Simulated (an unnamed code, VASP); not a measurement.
# Cross-check of GdZn between VASP and the unnamed code, part 2 of 3

Aim: how closely do two programs agree when they are given the same cell, functional and k mesh?  The cell comes out of the VASP series on this material, whose earlier steps may have relaxed, scaled or displaced it; both programs get it as it stands.

VASP 6.6.1 and the unnamed code.

So far: Set-up; the unnamed code: relaxation of cell and atoms, PBEsol with D3(BJ).

**3. VASP: relaxation of cell and atoms, PBEsol with D3(BJ)**

Level of this step: PBEsol with D3(BJ), spin-polarised from a ferromagnetic start (one magnetic atom a cell); plane waves and PAW (Gd, Zn) (VASP).

The same cell, functional, mesh and smearing now go to VASP, with its own data sets and cutoff.

Lines of VASP's logs that name or quote its potential files are left out.

The input, INCAR:

```
SYSTEM = GdZn
PREC = Accurate
ENCUT = 450
EDIFF = 1E-06
NELM = 150
ISMEAR = 1
SIGMA = 0.15
LREAL = .FALSE.
ALGO = Normal
GGA = PS
IVDW = 12
NBANDS = 27
ISPIN = 2
MAGMOM = 7 0
LASPH = .TRUE.
LMAXMIX = 6
AMIX = 0.2
BMIX = 1E-04
AMIX_MAG = 0.8
BMIX_MAG = 1E-04
LORBIT = 11
LWAVE = .FALSE.
LCHARG = .FALSE.
KPAR = 4
IBRION = 2
NSW = 50
ISIF = 3
EDIFFG = -0.006
```

The input, POSCAR:

```
GdZn
1.0
    3.4701770741      0.0000000000      0.0000000000
    0.0000000000      3.4701770741      0.0000000000
    0.0000000000      0.0000000000      3.4701770741
Gd Zn
1 1
Direct
    0.0000000000      0.0000000000      0.0000000000
    0.5000000000      0.5000000000      0.5000000000
```

The input, KPOINTS:

```
Automatic mesh
0
Gamma
12 12 12
0 0 0
```

The projector-augmented-wave data sets are Gd and Zn (PBE family, release 64).

On the command line:

```sh
> mpirun -np 4 vasp_std
```

Numbers of over 12 decimals in the logs are rounded to 6 here.

The log of the run:

```text
[banner, memory and clock lines left out]
running    4 mpi-ranks, on    1 nodes
 distrk:  each k-point on    1 cores,    4 groups
 distr:  one band on    1 cores,    1 groups

 POSCAR found type information on POSCAR GdZn
 POSCAR found :  2 types and       2 ions
|                                                                             |
|               ----> ADVICE to this user running VASP <----                  |
|                                                                             |
|     You enforced a specific xc type in the INCAR file but a different       |
|     [... a line on the potential file left out ...]
|     I HOPE YOU KNOW WHAT YOU ARE DOING!                                     |
|                                                                             |

 LDA part: xc-table for (Slater+PW92), standard interpolation
 POSCAR, INCAR and KPOINTS ok, starting setup
 FFT: planning ... GRIDC
 FFT: planning ... GRID_SOFT
 FFT: planning ... GRID
 WAVECAR not read
 entering main loop
       N       E                     dE             d eps       ncg     rms          rms(c)
DAV:   1     0.160600134543E+03    0.16060E+03   -0.10221E+04 12363   0.493E+03
DAV:   2     0.115966200207E+02   -0.14900E+03   -0.12796E+03 11291   0.370E+02
DAV:   3    -0.980564379232E+01   -0.21402E+02   -0.20814E+02 12638   0.119E+02
DAV:   4    -0.124443650433E+02   -0.26387E+01   -0.26196E+01 17804   0.293E+01
DAV:   5    -0.125626568798E+02   -0.11829E+00   -0.11815E+00 15820   0.755E+00    0.438E+01
DAV:   6    -0.140569472934E+02   -0.14943E+01   -0.39404E+00 12439   0.629E+01    0.315E+01
DAV:   7    -0.142893501494E+02   -0.23240E+00   -0.76651E-01 15968   0.151E+01    0.334E+01
DAV:   8    -0.142937684961E+02   -0.44183E-02   -0.43130E-02 11621   0.107E+00    0.343E+01
DAV:   9    -0.142729223066E+02    0.20846E-01   -0.17656E-02 14456   0.207E+00    0.348E+01
DAV:  10    -0.142692362975E+02    0.36860E-02   -0.47571E-03 14840   0.939E-01    0.325E+01
DAV:  11    -0.142759479753E+02   -0.67117E-02   -0.77743E-03 13217   0.127E+00    0.257E+01
DAV:  12    -0.142835444056E+02   -0.75964E-02   -0.12250E-02 14692   0.178E+00    0.997E+00
DAV:  13    -0.142833051155E+02    0.23929E-03   -0.33621E-03 13959   0.647E-01    0.178E+00
DAV:  14    -0.142833289064E+02   -0.23791E-04   -0.41568E-04 16320   0.223E-01    0.334E-01
DAV:  15    -0.142833348606E+02   -0.59542E-05   -0.20011E-05 14579   0.368E-02    0.230E-01
DAV:  16    -0.142833289288E+02    0.59318E-05   -0.19970E-05 13980   0.436E-02    0.104E-01
DAV:  17    -0.142833320634E+02   -0.31346E-05   -0.33867E-06 12185   0.124E-02    0.700E-02
DAV:  18    -0.142833330987E+02   -0.10353E-05   -0.77860E-07  6951   0.880E-03    0.160E-02
DAV:  19    -0.142833332016E+02   -0.10291E-06   -0.29716E-07  6620   0.715E-03
   1 F= -.15273829E+02 E0= -.15273400E+02  d E =-.152738E+02  mag=     7.4402
 curvature:   0.00 expect dE= 0.000E+00 dE for cont linesearch  0.000E+00
 trial: gam= 0.00000 g(F)=  0.000E+00 g(S)=  0.360E-03 ort = 0.000E+00 (trialstep = 0.100E+01)
 search vector abs. value=  0.360E-03
 bond charge predicted
       N       E                     dE             d eps       ncg     rms          rms(c)
DAV:   1    -0.142966727776E+02   -0.13340E-01   -0.13167E-01 12842   0.722E+00    0.566E+00
DAV:   2    -0.142813359571E+02    0.15337E-01   -0.31412E-02 12098   0.491E+00    0.172E+00
DAV:   3    -0.142792889168E+02    0.20470E-02   -0.44546E-03 15360   0.132E+00    0.147E+00
DAV:   4    -0.142787651101E+02    0.52381E-03   -0.58609E-04 16622   0.342E-01    0.249E-01
DAV:   5    -0.142783419412E+02    0.42317E-03   -0.70774E-04 15857   0.564E-01    0.903E-01
DAV:   6    -0.142781873406E+02    0.15460E-03   -0.31031E-04 14898   0.156E-01    0.707E-01
DAV:   7    -0.142781894825E+02   -0.21419E-05   -0.25059E-05 12069   0.203E-02    0.694E-01
DAV:   8    -0.142781904898E+02   -0.10072E-05   -0.41421E-06 12560   0.174E-02    0.604E-01
DAV:   9    -0.142781906060E+02   -0.11622E-06   -0.21512E-05 13610   0.110E-01    0.911E-02
DAV:  10    -0.142781926029E+02   -0.19969E-05   -0.57275E-06 13284   0.280E-02    0.125E-01
DAV:  11    -0.142781926514E+02   -0.48491E-07   -0.94047E-07  7253   0.280E-02
   2 F= -.15273950E+02 E0= -.15273527E+02  d E =-.120988E-03  mag=     7.4397
 trial-energy change:   -0.000121  1 .order   -0.000130   -0.000360    0.000101
 step:   0.7608(harm=  0.7819)  dis= 0.00000  next Energy=   -15.273962 (dE=-0.133E-03)
 bond charge predicted
       N       E                     dE             d eps       ncg     rms          rms(c)
DAV:   1    -0.142806012208E+02   -0.24086E-02   -0.75862E-03 12689   0.174E+00    0.144E+00
DAV:   2    -0.142796286496E+02    0.97257E-03   -0.22192E-03 11905   0.139E+00    0.435E-01
DAV:   3    -0.142795399570E+02    0.88693E-04   -0.21128E-04 16286   0.207E-01    0.369E-01
DAV:   4    -0.142795045067E+02    0.35450E-04   -0.25274E-05 16167   0.779E-02    0.641E-02
DAV:   5    -0.142794821783E+02    0.22328E-04   -0.19562E-05 16659   0.649E-02    0.166E-01
DAV:   6    -0.142794712963E+02    0.10882E-04   -0.10968E-05 13517   0.269E-02    0.122E-01
DAV:   7    -0.142794706586E+02    0.63773E-06   -0.27330E-06  9602   0.948E-03
   3 F= -.15273965E+02 E0= -.15273540E+02  d E =-.135996E-03  mag=     7.4392
 curvature:  -0.39 expect dE=-0.138E-06 dE for cont linesearch -0.138E-06
 trial: gam=-0.03046 g(F)=  0.626E-65 g(S)=  0.356E-06 ort = 0.113E-04 (trialstep = 0.952E+00)
 search vector abs. value=  0.453E-09
 reached required accuracy - stopping structural energy minimisation
```

OUTCAR, selected parts (step 3):

```text
ion  position               nearest neighbor table
   1  0.000  0.000  0.000-   2 3.01   2 3.01   2 3.01   2 3.01   2 3.01   2 3.01   2 3.01   2 3.01

  LATTYP: Found a simple cubic cell.
 ALAT       =     3.4701770741

 Subroutine GETGRP returns: Found 48 space group operations
 (whereof 48 operations were pure point group operations)

The static configuration has the point symmetry O_h .

 Found     84 irreducible k-points:

   k-points           NKPTS =     84   k-points in BZ     NKDIM =     84   number of bands    NBANDS=     27

   dimension x,y,z NGX =    24 NGY =   24 NGZ =   24
   dimension x,y,z NGXF=    48 NGYF=   48 NGZF=   48

   ENCUT  =  450.0 eV  33.07 Ry    5.75 a.u.   6.00  6.00  6.00*2*pi/ulx,y,z

   NELECT =      30.0000    total number of electrons

 k-points in reciprocal lattice and weights: Automatic mesh
   0.00000000  0.00000000  0.00000000       0.001
   0.08333333  0.00000000  0.00000000       0.003
   0.16666667  0.00000000  0.00000000       0.003
   0.25000000  0.00000000  0.00000000       0.003
   0.33333333  0.00000000  0.00000000       0.003
   0.41666667  0.00000000  0.00000000       0.003
   0.50000000  0.00000000  0.00000000       0.002
   0.08333333  0.08333333  0.00000000       0.007
   0.16666667  0.08333333  0.00000000       0.014
[...]
0.50000000  0.50000000  0.41666667       0.003
   0.50000000  0.50000000  0.50000000       0.001

 Edisp (eV)   -0.99576

 average (electrostatic) potential at core
       1 -41.7967       2 -35.7955

 E-fermi :   3.4319

 spin component 1
 k-point     1 :       0.0000    0.0000    0.0000
  band No.  band energies     occupation
    ...
     15      -0.9596      1.00000
     16      -0.9596      1.00000
     17      -0.9129      1.00000
     18       2.8391      1.00000
     19       2.8391      1.00000
     20       8.2571      0.00000
     21       8.2571      0.00000
     22       8.2571      0.00000
     23       8.7946      0.00000
     24       8.7946      0.00000
    ...

 k-point     2 :       0.0833    0.0000    0.0000
  band No.  band energies     occupation
    ...
     15      -0.9556      1.00000
     16      -0.9556      1.00000
     17      -0.9120      1.00000
     18       2.8646      1.00000
     19       2.8699      1.00000
     20       7.4539      0.00000
     21       7.4539      0.00000
     22       8.2675      0.00000
     23       8.3928      0.00000
     24       9.6524      0.00000
    ...

 k-point     3 :       0.1667    0.0000    0.0000
  band No.  band energies     occupation
    ...
     15      -0.9428      1.00000
     16      -0.9428      1.00000
     17      -0.9097      1.00000
     18       2.8426      1.00000
     19       2.9368      1.00002
     20       6.5340      0.00000
     21       6.5340      0.00000
     22       7.7623      0.00000
     23       8.2961      0.00000
     24      10.7462      0.00000
    ...

 k-point     4 :       0.2500    0.0000    0.0000
  band No.  band energies     occupation
    ...
     15      -0.9232      1.00000
     16      -0.9232      1.00000
     17      -0.9068      1.00000
     18       2.4694      1.00000
     19       3.0416      1.00073
     20       5.7531     -0.00000
     21       5.7531     -0.00000
     22       7.6598      0.00000
     23       8.3359      0.00000
     24      11.8533      0.00000
    ...

 k-point     5 :       0.3333    0.0000    0.0000
  band No.  band energies     occupation
    ...
     15      -0.9037      1.00000
     16      -0.9015      1.00000
     17      -0.9015      1.00000
     18       1.6698      1.00000
     19       3.1549      1.01271
     20       5.1601     -0.00000
     21       5.1601     -0.00000
     22       8.2884      0.00000
     23       8.3766      0.00000
     24      12.3800      0.00000
    ...

 k-point     6 :       0.4167    0.0000    0.0000
  band No.  band energies     occupation
    ...
     15      -0.9015      1.00000
     16      -0.8843      1.00000
     17      -0.8843      1.00000
     18       0.6638      1.00000
     19       3.2440      1.03535
     20       4.7892     -0.00000
     21       4.7892     -0.00000
     22       8.4071      0.00000
     23       9.3103      0.00000
     24      11.8313      0.00000
    ...

 Edisp (eV)   -0.99449

  Total      -0.00222    -0.00222    -0.00222     0.00000     0.00000     0.00000
  in kB      -0.08543    -0.08543    -0.08543     0.00000     0.00000     0.00000
  external pressure =       -0.09 kB  Pullay stress =        0.00 kB

  energy-cutoff  :      450.00
  volume of cell :       41.63
      direct lattice vectors                 reciprocal lattice vectors
     3.465683608  0.000000000  0.000000000     0.288543362 -0.000000000  0.000000000
     0.000000000  3.465683608  0.000000000    -0.000000000  0.288543362  0.000000000
    -0.000000000 -0.000000000  3.465683608    -0.000000000 -0.000000000  0.288543362

 POSITION                                       TOTAL-FORCE (eV/Angst)
 -----------------------------------------------------------------------------------
      0.00000      0.00000      0.00000        -0.000000      0.000000      0.000000
      1.73284      1.73284      1.73284         0.000000     -0.000000      0.000000
 -----------------------------------------------------------------------------------
    total drift:                                0.000000      0.000000     -0.000000

  FREE ENERGIE OF THE ION-ELECTRON SYSTEM (eV)
  ---------------------------------------------------
  free  energy   TOTEN  =       -15.2739647983 eV

  energy  without entropy=      -15.2726904011  energy(sigma->0) =      -15.27354000

 reached required accuracy - stopping structural energy minimisation

 total charge
# of ion       s       p       d       f       tot
--------------------------------------------------
    1        2.055   5.570   0.632   6.991  15.248
    2        0.712   0.451   9.688   0.000  10.851
--------------------------------------------------
tot          2.768   6.021  10.320   6.991  26.099

 magnetization (x)
# of ion       s       p       d       f       tot
--------------------------------------------------
    1        0.003  -0.056   0.204   6.791   6.941
    2       -0.024   0.019   0.015   0.000   0.009
--------------------------------------------------
tot         -0.022  -0.037   0.219   6.791   6.950

[... 6 further parts left out ...]
```

Without U or exact exchange the f electrons of Gd come out too delocalised, which can shrink the cell and pin f bands at the Fermi level.

**4. Differences**

Known differences besides the PAW data sets themselves: both relaxations stop at a tolerance, which leaves soft axes loose, and VASP keeps its plane-wave basis; the cutoff is 420 eV in the unnamed code and 450 eV in VASP; the unnamed code makes its cores anew for this functional, VASP keeps those of its PBE data sets; the unnamed code adds a Pulay correction to the stress that steers its cell, VASP none; site moments are counted in spheres of each program's own size. Total energies have different zeros and are not compared.

Both answers:

| quantity | unnamed code | VASP | difference |
| --- | --- | --- | --- |
| volume (Å³) | 41.71 | 41.63 | +0.21 % |
| edge a after relaxation, in the typed setting (Å) | 3.468 | 3.466 | +0.07 % |
| total moment (μB) | 7.44 | 7.44 | 0.00 |
| moment on Gd1 (μB) | 7.12 | 6.94 | +0.18 |

The walks stopped with 0.04 GPa left in the unnamed code and -0.01 GPa in VASP; each walk ends within a tolerance, so the volume difference is uncertain by about these residues over the bulk modulus, most in soft cells.

(Continued in part 3 of 3.)

[Lines on the potential files, build, host, timing and source positions are cut from VASP's logs without a mark.]

[Logs are printed without paths, hosts, clocks, repeated set-up lines and the standing remarks that a program may print on its own settings, such as how far it seeks lower states.]

[Hosts, paths, dates, database ids (printed as entryN), source tags and the programs' standing remarks are cut or masked in the printed files.]
